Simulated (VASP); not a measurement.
KRb2ScF6, 10 atoms in the cell. The structure is tetragonal, space group I4/m (No. 87). Conventional cell: a = 6.366 Å, b = 6.366 Å, c = 9.016 Å, α = 90.00°, β = 90.00°, γ = 90.00°. Around Rb (site symmetry -4) lie 12 F at 3.05 to 3.35 Å. Sc (site symmetry 4/m) has 6 F at 1.99 Å as nearest neighbours. Around K (site symmetry 4/m) lie 6 F at 2.52 to 2.53 Å. F (site symmetry m) is surrounded by 1 Sc at 1.99 Å. F (site symmetry 4) is surrounded by 1 Sc at 1.99 Å. 

- Program: VASP 6.6.1
- Task: single point
- Functional: PBE
- Potentials or basis: VASP PAW PBE potentials, release 64 (Rb_pv, Sc_sv, K_pv, F)
- Cutoff: 500 eV
- k mesh: 6 × 6 × 6
- Occupations: gaussian, width 0.1 eV
- Spin: no spin polarisation
- Further INCAR settings: ALGO = Fast; EDIFF = 1e-06

Potentials or basis: VASP PAW PBE potentials, release 64 (Rb_pv, Sc_sv, K_pv, F).

Command:

```console
$ cat potpaw_PBE.64/Rb_pv/POTCAR potpaw_PBE.64/Sc_sv/POTCAR potpaw_PBE.64/K_pv/POTCAR potpaw_PBE.64/F/POTCAR > POTCAR
$ mpirun -np 1 vasp_std > vasp.out
```

Hardware: 1 thread of Intel(R) Xeon(R) Platinum 8488C (Sapphire Rapids) (shared host).

Q: How long does it take, and how much memory?

A: Run time: 5.2 min on 1 thread of Intel(R) Xeon(R) Platinum 8488C (Sapphire Rapids), on a shared host, peak memory 0.49 GiB. Counts: scf iterations 16, k points 36.
